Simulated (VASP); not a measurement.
# Ta2O5 (P1) in VASP: notebook

Ta2O5 is run at these levels: PBEsol; tasks: single point.

Program: VASP 6.6.1. These are calculated values, not measurements. Logs are shortened: lines on timing, memory, paths and dates and some standing lists are left out, and cuts for length are marked.

**1. The cell of the first run**

The typed cell holds 14 atoms: a = 3.901 Å, b = 3.901 Å, c = 10.211 Å, α = 88.45°, β = 88.45°, γ = 81.18°.

**2. Single point, PBEsol (the part above a cut slid along it)**

File INCAR:

```
SYSTEM = Ta2O5
PREC     = Accurate       ! precision mode
ENCUT    = 520            ! plane-wave cutoff, eV
EDIFF    = 1E-6           ! SCF threshold, eV
ISMEAR   = 0              ! smearing method
SIGMA    = 0.05           ! smearing width, eV
LREAL    = .FALSE.        ! projectors in reciprocal space
LASPH    = .TRUE.         ! aspherical terms in the spheres
NELM     = 100            ! most SCF steps
ALGO     = Normal         ! electronic algorithm
ISIF     = 2              ! what is computed and relaxed
LWAVE    = .FALSE.        ! write WAVECAR
LCHARG   = .TRUE.         ! write CHGCAR
GGA      = PS             ! functional
LELF     = .TRUE.         ! ELF
LVHAR    = .TRUE.       
NBANDS   = 65             ! bands
```

File KPOINTS:

```
Automatic mesh
0
G
  7 7 3
  0 0 0
```

File POSCAR:

```
Ta2O5
1.0
   -2.9621467470      2.5380406705     -0.0166874688
   -2.9621467470     -2.5380406705     -0.0166874688
   -0.4209114037      0.0000000000     10.2023614566
Ta O
4 10
Direct
    0.7932033417      0.8734487766      0.7300670708
    0.3765533417      0.4567987766      0.2300670708
    0.3485122934      0.4287577283      0.9378329292
   -0.0681377066      0.0121077283      0.4378329292
    0.5409062708     -0.0500624233      0.9096916382
    0.1242562708      0.5332875767      0.4096916382
    0.2265317686      0.3558563090      0.0621071486
    0.6431817686      0.7725063090      0.5621071486
    0.8385828162      0.3833782538      0.8339500000
    0.4219328162     -0.0332717462      0.3339500000
    0.0328047610      0.1621293014      0.6057928514
    0.6161547610      0.7454793014      0.1057928514
    0.2720234933      0.6810547992      0.7582083618
    0.8553734933      0.2644047992      0.2582083618
```

Potentials or basis: VASP PAW PBE potentials, release 64 (Ta_pv, O).

The run is started by

```
cat potpaw_PBE.64/Ta_pv/POTCAR potpaw_PBE.64/O/POTCAR > POTCAR
mpirun -np 1 vasp_std > vasp.out
```

OUTCAR:

```text
SYSTEM = Ta2O5
   PREC = Accurate
   ENCUT = 520
   EDIFF = 1E-6
   ISMEAR = 0
   LREAL = .FALSE.
   LASPH = .TRUE.
   NELM = 100
   ISIF = 2
   GGA = PS

 ion  position               nearest neighbor table
   1  0.793  0.873  0.730-   8 1.90  13 1.93  11 1.98   5 2.06   9 2.15  13 2.28   9 2.31   4 3.07
                             3 3.32   3 3.33   3 3.33
   2  0.377  0.457  0.230-   7 1.90  14 1.93  12 1.98   6 2.06  10 2.15  14 2.28  10 2.31   3 2.99
                             4 3.32   4 3.33   4 3.33
   3  0.349  0.429  0.938-   7 1.38   5 1.93  13 2.06   9 2.15   5 2.28   9 2.31  12 2.48   2 2.99
                             1 3.32   1 3.33   1 3.33
   4  0.932  0.012  0.438-  11 1.90   6 1.93   8 1.98  14 2.06  10 2.15   6 2.28  10 2.31   1 3.07
                             2 3.32   2 3.33   2 3.33
   5  0.541  0.950  0.910-   3 1.93   1 2.06   3 2.28
   6  0.124  0.533  0.410-   4 1.93   2 2.06   4 2.28
   7  0.227  0.356  0.062-   3 1.38   2 1.90
   8  0.643  0.773  0.562-   1 1.90   4 1.98
   9  0.839  0.383  0.834-   3 2.15   1 2.15   3 2.31   1 2.31
  10  0.422  0.967  0.334-   4 2.15   2 2.15   4 2.31   2 2.31
  11  0.033  0.162  0.606-   4 1.90   1 1.98
  12  0.616  0.745  0.106-   2 1.98   3 2.48
  13  0.272  0.681  0.758-   1 1.93   3 2.06   1 2.28
  14  0.855  0.264  0.258-   2 1.93   4 2.06   2 2.28

 -----------------------------------------------------------------------------
|                                                                             |
|           W    W    AA    RRRRR   N    N  II  N    N   GGGG   !!!           |
|           W    W   A  A   R    R  NN   N  II  NN   N  G    G  !!!           |
|           W    W  A    A  R    R  N N  N  II  N N  N  G       !!!           |
|           W WW W  AAAAAA  RRRRR   N  N N  II  N  N N  G  GGG   !            |
|           WW  WW  A    A  R   R   N   NN  II  N   NN  G    G                |
|           W    W  A    A  R    R  N    N  II  N    N   GGGG   !!!           |
|                                                                             |
|     The distance between some ions is very small. Please check the          |
|     nearest-neighbor list in the OUTCAR file.                               |
|     I HOPE YOU KNOW WHAT YOU ARE DOING!                                     |
|                                                                             |
 -----------------------------------------------------------------------------

  LATTYP: Found a base centered monoclinic cell.
 ALAT       =     5.9243875033
 B/A-ratio  =     0.8568111620
 C/A-ratio  =     1.7235605161
 COS(beta)  =    -0.0355918573

  Lattice vectors:

 A1 = (   2.9621467470,  -2.5380406705,   0.0166874688)
 A2 = (   2.9621467470,   2.5380406705,   0.0166874688)
 A3 = (  -0.4209114037,   0.0000000000,  10.2023614566)

Analysis of symmetry for initial positions (statically):
=====================================================================
 Subroutine PRICEL returns:
 Original cell was already a primitive cell.

 Routine SETGRP: Setting up the symmetry group for a
 base centered monoclinic supercell.

 Subroutine GETGRP returns: Found  1 space group operations
 (whereof  1 operations were pure point group operations)
 out of a pool of  4 trial point group operations.

The static configuration has the point symmetry C_1 .

Analysis of symmetry for dynamics (positions and initial velocities):
=====================================================================
 Subroutine PRICEL returns:
 Original cell was already a primitive cell.

 Routine SETGRP: Setting up the symmetry group for a
 base centered monoclinic supercell.

 Subroutine GETGRP returns: Found  1 space group operations
 (whereof  1 operations were pure point group operations)
 out of a pool of  4 trial point group operations.

The dynamic configuration has the point symmetry C_1 .

 Subroutine INISYM returns: Found  1 space group operations
 (whereof  1 operations are pure point group operations),
 and found     1 'primitive' translations

----------------------------------------------------------------------------------------

                                     Primitive cell

  volume of cell :     153.4394

  direct lattice vectors                    reciprocal lattice vectors
    -2.962146747  2.538040671 -0.016687469    -0.168757276  0.197002359 -0.006962296
[... 59 lines left out ...]

 Subroutine IBZKPT returns following result:
 ===========================================

 Found     74 irreducible k-points:

 Following reciprocal coordinates:
            Coordinates               Weight
  0.000000  0.000000  0.000000      1.000000
  0.142857 -0.000000 -0.000000      2.000000
  0.000000 -0.142857  0.000000      2.000000
  0.285714 -0.000000  0.000000      2.000000
  0.000000 -0.285714  0.000000      2.000000
  0.428571 -0.000000 -0.000000      2.000000
[... 16 lines left out ...]
 -0.285714  0.285714  0.000000      2.000000
  0.428571  0.428571 -0.000000      2.000000
 [... further k-points ...]
   k-points           NKPTS =     74   k-points in BZ     NKDIM =     74   number of bands    NBANDS=     65
   number of dos      NEDOS =    301   number of ions     NIONS =     14
   total plane-waves  NPLWV =  72000
   dimension x,y,z NGX =    30 NGY =   30 NGZ =   80
   dimension x,y,z NGXF=    60 NGYF=   60 NGZF=  160
   ions per type =               4  10
   NGX,Y,Z   is equivalent  to a cutoff of  12.79, 12.79, 13.02 a.u.
   NGXF,Y,Z  is equivalent  to a cutoff of  25.57, 25.57, 26.05 a.u.
 SYSTEM =  Ta2O5
   PREC   = accura    normal or accurate (medium, high low for compatibility)
   ISTART =      0    job   : 0-new  1-cont  2-samecut
   ICHARG =      2    charge: 1-file 2-atom 10-const
   ISPIN  =      1    spin polarized calculation?
   LNONCOLLINEAR =      F non collinear calculations
   LSORBIT =      F    spin-orbit coupling
   LASPH  =      T    aspherical Exc in radial PAW
   ENCUT  =  520.0 eV  38.22 Ry    6.18 a.u.   7.25  7.25 18.99*2*pi/ulx,y,z
   NELM   =    100;   NELMIN=  2; NELMDL= -5     # of ELM steps
   EDIFF  = 0.1E-05   stopping-criterion for ELM
   LREAL  =      F    real-space projection
   EDIFFG = 0.1E-04   stopping-criterion for IOM
   NSW    =      0    number of steps for IOM
   IBRION =     -1    ionic relax: 0-MD 1-quasi-New 2-CG
   NFREE  =      0    steps in history (QN), initial steepest desc. (CG)
   ISIF   =      2    stress and relaxation
   ISYM   =      2    0-nonsym 1-usesym 2-fastsym
   POTIM  = 0.5000    time-step for ionic-motion
   TEBEG  =    0.0;   TEEND  =   0.0 temperature during run
   PSTRESS=    0.0 pullay stress
   NELECT =     104.0000    total number of electrons
   NUPDOWN=      -1.0000    fix difference up-down
   EMIN   =  10.00;   EMAX   =-10.00  energy-range for DOS
   EFERMI =   0.00;   METHOD = LEGACY
   ISMEAR =     0;   SIGMA  =   0.05  broadening in eV -4-tet -1-fermi 0-gaus
   EFERMI_NEDOS =   21; number of points for ismear=-14 and -15
   IALGO  =     38    algorithm
   IMIX   =      4    mixing-type and parameters
     AMIX     =   0.40;   BMIX     =  1.00
     AMIX_MAG =   1.60;   BMIX_MAG =  1.00
  volume/ion in A,a.u.               =      10.96        73.96
  Fermi-wavevector in a.u.,A,eV,Ry     =   1.438049  2.717519 28.136643  2.067985
  Thomas-Fermi vector in A             =   2.557059
   LORBIT       =      0    0 simple, 1 ext, 2 COOP (PROOUT), +10 PAW based schemes
   GGA     = PS    functional components
   LHFCALC =     F    Hartree Fock is set to
   AEXX    =    0.0000 exact exchange contribution
   IVDW    =     0    specifies the selected vdW correction
   LEPSILON=     F    determine dielectric tensor
   LRPA    =     F    only Hartree local field effects (RPA)
 non-spin polarized calculation
 Gauss-broadening in eV      SIGMA  =   0.05
  energy-cutoff  :      520.00
  volume of cell :      153.44
 maximum number of plane-waves:      4154
 NGX is ok and might be reduce to    30
   NGX = 15   NGY = 15   NGZ = 37

 number of electron     103.9999998 magnetization

 Free energy of the ion-electron system (eV)
  ---------------------------------------------------
  ext. energy  EPLUGINS =         0.00000000
  ---------------------------------------------------
  free energy    TOTEN  =      -126.18376360 eV

  energy without entropy =     -126.18376360  energy(sigma->0) =     -126.18376360

 E-fermi :   3.8646     XC(G=0): -11.7401

 val. band max:        3.6471332445   @ k =   0.0000  -0.4286   0.0000
 cond. band min:       5.7153679556   @ k =  -0.1429   0.4286   0.3333
 fundamental gap:      2.0682347112
 Fermi energy:         3.8646270877

 k-point     1 :       0.0000    0.0000    0.0000
  band No.  band energies     occupation
      1     -34.5201      2.00000
      2     -31.8935      2.00000
      3     -31.6398      2.00000
      4     -31.4097      2.00000
      5     -31.3142      2.00000
      6     -31.2948      2.00000
[... 1597 lines left out ...]
     63       8.9994      0.00000
     64       9.1785      0.00000

 [... further k-points ...]

 [bands above 64 left out]

------------------------ aborting loop because EDIFF is reached ----------------------------------------

  FORCE on cell =-STRESS in cart. coord.  units (eV):
  Direction    XX          YY          ZZ          XY          YZ          ZX
  --------------------------------------------------------------------------------------
  -------------------------------------------------------------------------------------
  Total        9.3434576      1.9070059     83.3053294     -1.5459996     -2.9632372     27.6133601
  in kB       97.5621644     19.9125029    869.8544561    -16.1429601    -30.9414192    288.3321447
  external PRESSURE =     329.1097078 kB  Pullay stress =       0.0000000 kB

 VOLUME and BASIS-vectors are now :
 -----------------------------------------------------------------------------
  energy-cutoff  :      520.00
  volume of cell :      153.44
      direct lattice vectors                 reciprocal lattice vectors
    -2.962146747  2.538040671 -0.016687469    -0.168757276  0.197002359 -0.006962296
    -2.962146747 -2.538040671 -0.016687469    -0.168757276 -0.197002359 -0.006962296
    -0.420911404  0.000000000 10.202361457    -0.000552055  0.000000000  0.097993748

 POSITION                                       TOTAL-FORCE (eV/Angst)
 -----------------------------------------------------------------------------------
     -5.24416     -0.20367      7.42060        -0.091906      0.087260      0.331405
     -2.56535     -0.20367      2.33332        -3.482705     -0.188311      3.526820
     -2.69713     -0.20367      9.55514       -23.536575      6.434876    -54.814747
     -2.98047      2.33437      4.45118         0.032165     -0.110314      0.618723
     -4.79900     -1.03814      9.25612         0.162456     -1.175701     -1.054744
     -2.12019     -1.03814      4.16885        -0.092386      0.414377     -0.289769
     -1.75126     -0.32823      0.62392        24.657118     -6.187416     51.552375
     -4.43007     -0.32823      5.71120         0.118610      0.023128     -0.497065
     -3.97065      1.15533      8.48787        -0.538381      1.205880      0.607970
     -4.25398     -1.38271      3.38391         0.147310      0.096411      0.023451
     -0.83241     -0.32823      6.17726        -0.163995     -0.115072     -0.350478
     -4.07789     -0.32823      1.05661         2.985091      0.766204      2.058582
     -3.14230     -1.03814      7.71961        -0.208210     -1.357069     -1.499533
     -3.42563      1.49990      2.61565         0.011407      0.105745     -0.212991
 -----------------------------------------------------------------------------------
    total drift:                               -0.000350     -0.001287      0.000054

  FREE ENERGIE OF THE ION-ELECTRON SYSTEM (eV)
  ---------------------------------------------------
  free  energy   TOTEN  =      -126.1837636020 eV

  energy  without entropy=     -126.1837636020  energy(sigma->0) =     -126.18376360
```

Run time: 25 min. Hardware: 1 thread of Intel Xeon Platinum 8488C (Sapphire Rapids), shared host; peak memory 0.6 GiB.

Results:

```
Free energy            : -126.1838 eV
Pressure               : 32.9 GPa
Largest force          : 60.000 eV/Å
Band gap on the k mesh : 2.07 eV (least direct gap 2.12 eV)
```

Forces on the atoms (eV/Å):
```
Ta   -0.092   0.087   0.331
Ta   -3.483  -0.188   3.527
Ta  -23.537   6.435 -54.815
Ta    0.032  -0.110   0.619
O     0.162  -1.176  -1.055
O    -0.092   0.414  -0.290
O    24.657  -6.187  51.552
O     0.119   0.023  -0.497
O    -0.538   1.206   0.608
O     0.147   0.096   0.023
O    -0.164  -0.115  -0.350
O     2.985   0.766   2.059
O    -0.208  -1.357  -1.500
O     0.011   0.106  -0.213
```

Caveat: the cell differs from its parent crystal (the part above a cut slid along it); atoms lie so close that the PAW spheres overlap strongly, which falsifies energies and pressures; the stress differs along the axes, from 2 to 87 GPa; the PAW data sets were made with another functional, which shifts forces and pressure a little; spin-orbit coupling is left out, which moves the levels of the heavy elements. A k mesh can miss the band edges.

(Part 1 of 2 ends here.)
